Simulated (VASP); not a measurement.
# CaMg (Pmmn) in VASP: a series of runs

Runs on CaMg. Level: PBEsol. Tasks: single point.

Program: VASP 6.6.1. These are calculated values, not measurements. Logs are shortened: lines on timing, memory, paths and dates and some standing lists are left out, and cuts for length are marked.

### 1 The cell of the first run

It takes space group Pmmn (No. 59, orthorhombic). Conventional cell: a = 3.643 Å, b = 5.731 Å, c = 5.908 Å, α = 90.00°, β = 90.00°, γ = 90.00°. Within 4.5 Å of Ca (site symmetry mm2) lie 6 Mg at 3.43 to 3.51 Å and 6 Ca at 3.57 to 3.64 Å. Mg (site symmetry mm2) has 6 Ca at 3.43 to 3.51 Å and 6 Mg at 3.54 to 3.64 Å within 4.5 Å.

### 2 Single point, PBEsol

Contents of INCAR:

```
PREC = Accurate
ENCUT = 520
EDIFF = 1E-7
ISMEAR = 1
SIGMA = 0.05
LREAL = F
LASPH = T
NELM = 60
ALGO = Normal
ISIF = 2
LWAVE = F
LCHARG = F
GGA = PS
NBANDS = 20
```

Contents of KPOINTS:

```
regular mesh
0
Gamma
  6 4 4
```

Contents of POSCAR:

```
CaMg
1.0
    3.6427333417      0.0000000000      0.0000000000
    0.0000000000      5.7310526723      0.0000000000
    0.0000000000      0.0000000000      5.9083535907
Ca Mg
2 2
Direct
    0.0000000000      0.0000000000      0.0932200000
    0.5000000000      0.5000000000      0.9067800000
    0.5000000000      0.0000000000      0.5849700000
    0.0000000000      0.5000000000      0.4150300000
```

Potentials or basis: VASP PAW PBE potentials, release 64 (Ca_sv, Mg).

Command:

```sh
> cat potpaw_PBE.64/Ca_sv/POTCAR potpaw_PBE.64/Mg/POTCAR > POTCAR
> mpirun -np 1 vasp_std > vasp.out
```

OUTCAR:

```text
PREC = Accurate
   ENCUT = 520
   EDIFF = 1E-7
   ISMEAR = 1
   LREAL = F
   LASPH = T
   NELM = 60
   ISIF = 2
   GGA = PS

 ion  position               nearest neighbor table
   1  0.000  0.000  0.093-
   2  0.500  0.500  0.907-
   3  0.500  0.000  0.585-   4 3.54   4 3.54   4 3.54   4 3.54
   4  0.000  0.500  0.415-   3 3.54   3 3.54   3 3.54   3 3.54

  LATTYP: Found a simple orthorhombic cell.
 ALAT       =     3.6427333417
 B/A-ratio  =     1.5732836128
 C/A-ratio  =     1.6219561073

  Lattice vectors:

 A1 = (   3.6427333417,   0.0000000000,   0.0000000000)
 A2 = (   0.0000000000,   5.7310526723,   0.0000000000)
 A3 = (   0.0000000000,   0.0000000000,   5.9083535907)

Analysis of symmetry for initial positions (statically):
=====================================================================
 Subroutine PRICEL returns:
 Original cell was already a primitive cell.

 Routine SETGRP: Setting up the symmetry group for a
 simple orthorhombic supercell.

 Subroutine GETGRP returns: Found  8 space group operations
 (whereof  4 operations were pure point group operations)
 out of a pool of  8 trial point group operations.

The static configuration has the point symmetry C_2v.
 The point group associated with its full space group is D_2h.

Analysis of symmetry for dynamics (positions and initial velocities):
=====================================================================
 Subroutine PRICEL returns:
 Original cell was already a primitive cell.

 Routine SETGRP: Setting up the symmetry group for a
 simple orthorhombic supercell.

 Subroutine GETGRP returns: Found  8 space group operations
 (whereof  4 operations were pure point group operations)
 out of a pool of  8 trial point group operations.

The dynamic configuration has the point symmetry C_2v.
 The point group associated with its full space group is D_2h.

 Subroutine INISYM returns: Found  8 space group operations
 (whereof  4 operations are pure point group operations),
 and found     1 'primitive' translations

----------------------------------------------------------------------------------------

                                     Primitive cell

  volume of cell :     123.3469

  direct lattice vectors                    reciprocal lattice vectors
[... 89 lines left out ...]
   ENCUT  =  520.0 eV  38.22 Ry    6.18 a.u.   6.77 10.66 10.99*2*pi/ulx,y,z
   NELM   =     60;   NELMIN=  2; NELMDL= -5     # of ELM steps
   EDIFF  = 0.1E-06   stopping-criterion for ELM
   LREAL  =      F    real-space projection
   EDIFFG = 0.1E-05   stopping-criterion for IOM
   NSW    =      0    number of steps for IOM
   IBRION =     -1    ionic relax: 0-MD 1-quasi-New 2-CG
   NFREE  =      0    steps in history (QN), initial steepest desc. (CG)
   ISIF   =      2    stress and relaxation
   ISYM   =      2    0-nonsym 1-usesym 2-fastsym
   POTIM  = 0.5000    time-step for ionic-motion
   TEBEG  =    0.0;   TEEND  =   0.0 temperature during run
   PSTRESS=    0.0 pullay stress
   NELECT =      24.0000    total number of electrons
   NUPDOWN=      -1.0000    fix difference up-down
   EMIN   =  10.00;   EMAX   =-10.00  energy-range for DOS
   EFERMI =   0.00;   METHOD = LEGACY
   ISMEAR =     1;   SIGMA  =   0.05  broadening in eV -4-tet -1-fermi 0-gaus
   EFERMI_NEDOS =   21; number of points for ismear=-14 and -15
   IALGO  =     38    algorithm
   IMIX   =      4    mixing-type and parameters
     AMIX     =   0.40;   BMIX     =  1.00
     AMIX_MAG =   1.60;   BMIX_MAG =  1.00
  volume/ion in A,a.u.               =      30.84       208.10
  Fermi-wavevector in a.u.,A,eV,Ry     =   0.948642  1.792674 12.244185  0.899922
  Thomas-Fermi vector in A             =   2.076850
   LORBIT       =      0    0 simple, 1 ext, 2 COOP (PROOUT), +10 PAW based schemes
   GGA     = PS    functional components
   LHFCALC =     F    Hartree Fock is set to
   AEXX    =    0.0000 exact exchange contribution
   IVDW    =     0    specifies the selected vdW correction
   LEPSILON=     F    determine dielectric tensor
   LRPA    =     F    only Hartree local field effects (RPA)
 non-spin polarized calculation
 Methfessel and Paxton  Order N= 1 SIGMA  =   0.05
  energy-cutoff  :      520.00
  volume of cell :      123.35
 maximum number of plane-waves:      3340
 NGX is ok and might be reduce to    28
   NGX = 13   NGY = 21   NGZ = 21

 number of electron      24.0000002 magnetization

 Free energy of the ion-electron system (eV)
  ---------------------------------------------------
  ext. energy  EPLUGINS =         0.00000000
  ---------------------------------------------------
  free energy    TOTEN  =        -7.56238479 eV

  energy without entropy =       -7.56240770  energy(sigma->0) =       -7.56239243

 E-fermi :   2.2714     XC(G=0):  -8.2694

 val. band max:        2.2425230775   @ k =   0.3333   0.2500   0.0000
 cond. band min:       2.2850332853   @ k =   0.0000   0.0000   0.5000
 fundamental gap:      0.0425102079
 Fermi energy:         2.2713638402

 k-point     1 :       0.0000    0.0000    0.0000
  band No.  band energies     occupation
      1     -39.0695      2.00000
      2     -39.0382      2.00000
      3     -20.2954      2.00000
      4     -20.1473      2.00000
      5     -20.1458      2.00000
      6     -20.1060      2.00000
[... 541 lines left out ...]
     19       4.8517      0.00000
     20       4.8517      0.00000

 [... further k-points ...]

------------------------ aborting loop because EDIFF is reached ----------------------------------------

  FORCE on cell =-STRESS in cart. coord.  units (eV):
  Direction    XX          YY          ZZ          XY          YZ          ZX
  --------------------------------------------------------------------------------------
  -------------------------------------------------------------------------------------
  Total        0.5163926     -0.2218398      0.2152238      0.0000000      0.0000000      0.0000000
  in kB        6.7075257     -2.8815209      2.7955848      0.0000000      0.0000000      0.0000000
  external PRESSURE =       2.2071965 kB  Pullay stress =       0.0000000 kB

 VOLUME and BASIS-vectors are now :
 -----------------------------------------------------------------------------
  energy-cutoff  :      520.00
  volume of cell :      123.35
      direct lattice vectors                 reciprocal lattice vectors
     3.642733342  0.000000000  0.000000000     0.274519133  0.000000000  0.000000000
     0.000000000  5.731052672  0.000000000     0.000000000  0.174488014  0.000000000
     0.000000000  0.000000000  5.908353591     0.000000000  0.000000000  0.169251888

 POSITION                                       TOTAL-FORCE (eV/Angst)
 -----------------------------------------------------------------------------------
      0.00000      0.00000      0.55078         0.000000      0.000000      0.028999
      1.82137      2.86553      5.35758         0.000000      0.000000     -0.028999
      1.82137      0.00000      3.45621         0.000000      0.000000      0.051901
      0.00000      2.86553      2.45214         0.000000      0.000000     -0.051901
 -----------------------------------------------------------------------------------
    total drift:                                0.000000      0.000000     -0.000000

  FREE ENERGIE OF THE ION-ELECTRON SYSTEM (eV)
  ---------------------------------------------------
  free  energy   TOTEN  =        -7.5623847883 eV

  energy  without entropy=       -7.5624077033  energy(sigma->0) =       -7.56239243
```

Wall time 37 s (1 thread of AMD EPYC 9R45 (Zen 5), shared host); peak memory 0.25 GiB.

Results:

- Free energy: -7.5624 eV
- Pressure: 0.2 GPa
- Largest force: 0.052 eV/Å
- Band gap on the k mesh: zero (bands 12 and 13 overlap by 0.77 eV)

Forces on the atoms (eV/Å):
```
Ca   0.000  0.000  0.029
Ca   0.000  0.000 -0.029
Mg   0.000  0.000  0.052
Mg   0.000  0.000 -0.052
```

Stress tensor (GPa, compression positive):
```
 0.67  0.00  0.00
 0.00 -0.29  0.00
 0.00  0.00  0.28
```

Levels at points of the mesh, in eV from the Fermi level:
| k point | band 10 | band 11 | band 12 | band 13 | band 14 | band 15 |
| --- | --- | --- | --- | --- | --- | --- |
| (0.00, 0.00, 0.00) | -1.66 | -1.08 | -0.72 | -0.54 | 1.16 | 1.16 |
| (0.50, 0.00, 0.00) | -2.48 | -0.24 | -0.24 | 0.65 | 0.65 | 1.60 |
| (0.00, 0.50, 0.00) | -4.13 | -0.42 | -0.42 | 0.10 | 0.10 | 1.76 |
| (0.50, 0.50, 0.00) | -1.58 | -1.35 | -1.35 | 0.36 | 0.36 | 1.25 |
| (0.00, 0.00, 0.50) | -3.64 | -0.89 | -0.48 | 0.01 | 1.02 | 1.54 |
| (0.50, 0.00, 0.50) | -2.11 | -0.86 | -0.86 | 0.66 | 0.66 | 1.55 |
| (0.00, 0.50, 0.50) | -3.49 | -2.36 | -2.36 | 1.44 | 1.44 | 1.78 |
| (0.50, 0.50, 0.50) | -1.46 | -0.76 | -0.76 | -0.05 | -0.05 | 0.21 |

Caveat: the PAW data sets were made with another functional, which shifts forces and pressure a little.

### 3 Single point, PBEsol

This run uses another cell than the first one, of 32.12 Å³/atom.

Contents of INCAR:

```
SYSTEM = CaMg
PREC = Accurate
ENCUT = 520
EDIFF = 1E-6
ISMEAR = 1
SIGMA = 0.05
LREAL = .FALSE.
LASPH = .TRUE.
NELM = 60
ALGO = Normal
ISIF = 2
LWAVE = .FALSE.
LCHARG = .FALSE.
GGA = PS
NBANDS = 20
```

Contents of KPOINTS:

```
regular mesh
0
G
  6 4 4
  0 0 0
```

Contents of POSCAR:

```
CaMg
1.0
    3.6926400000      0.0000000000      0.0000000000
    0.0000000000      5.8095700000      0.0000000000
    0.0000000000      0.0000000000      5.9893000000
Ca Mg
2 2
Direct
    0.0000000000      0.0000000000      0.0932200000
    0.5000000000      0.5000000000      0.9067800000
    0.5000000000      0.0000000000      0.5849700000
    0.0000000000      0.5000000000      0.4150300000
```

Potentials or basis: VASP PAW PBE potentials, release 64 (Ca_sv, Mg).

Command:

```sh
> cat potpaw_PBE.64/Ca_sv/POTCAR potpaw_PBE.64/Mg/POTCAR > POTCAR
> mpirun -np 1 vasp_std > vasp.out
```

It took 33 s on 1 thread of AMD EPYC 9R45 (Zen 5), shared host; peak memory 0.26 GiB.

The run converged. Its results:

| Property | Result |
| --- | --- |
| Free energy | -7.5555 eV |
| Pressure | -0.7 GPa |
| Largest force | 0.061 eV/Å |
| Band gap on the k mesh | zero (bands 12 and 13 overlap by 0.76 eV) |

Forces on the atoms (eV/Å):
```
Ca   0.000  0.000  0.033
Ca   0.000  0.000 -0.033
Mg   0.000  0.000  0.061
Mg   0.000  0.000 -0.061
```

Stress tensor (GPa, compression positive):
```
-0.31  0.00  0.00
 0.00 -1.02  0.00
 0.00  0.00 -0.70
```

Levels at points of the mesh, in eV from the Fermi level:
```tsv
k point	band 8	band 9	band 10	band 11	band 12	band 13	band 14	band 15	band 16	band 17
(0.00, 0.00, 0.00)	-22.42	-5.20	-1.64	-1.09	-0.71	-0.55	1.14	1.16	1.95	2.16
(0.50, 0.00, 0.00)	-22.49	-2.44	-2.44	-0.21	-0.21	0.65	0.65	1.54	1.54	2.02
(0.00, 0.50, 0.00)	-22.45	-4.05	-4.05	-0.41	-0.41	0.07	0.07	1.73	1.73	3.08
(0.50, 0.50, 0.00)	-22.48	-1.53	-1.53	-1.38	-1.38	0.37	0.37	1.23	1.23	1.91
(0.00, 0.00, 0.50)	-22.42	-4.43	-3.59	-0.84	-0.46	-0.05	0.95	1.52	1.92	2.79
(0.50, 0.00, 0.50)	-22.49	-2.07	-2.07	-0.87	-0.87	0.68	0.68	1.53	1.53	1.90
(0.00, 0.50, 0.50)	-22.45	-3.43	-3.43	-2.35	-2.35	1.42	1.42	1.76	1.76	2.94
(0.50, 0.50, 0.50)	-22.48	-1.44	-1.44	-0.73	-0.73	-0.07	-0.07	0.16	0.16	2.50
```

Caveat: the PAW data sets were made with another functional, which shifts forces and pressure a little.
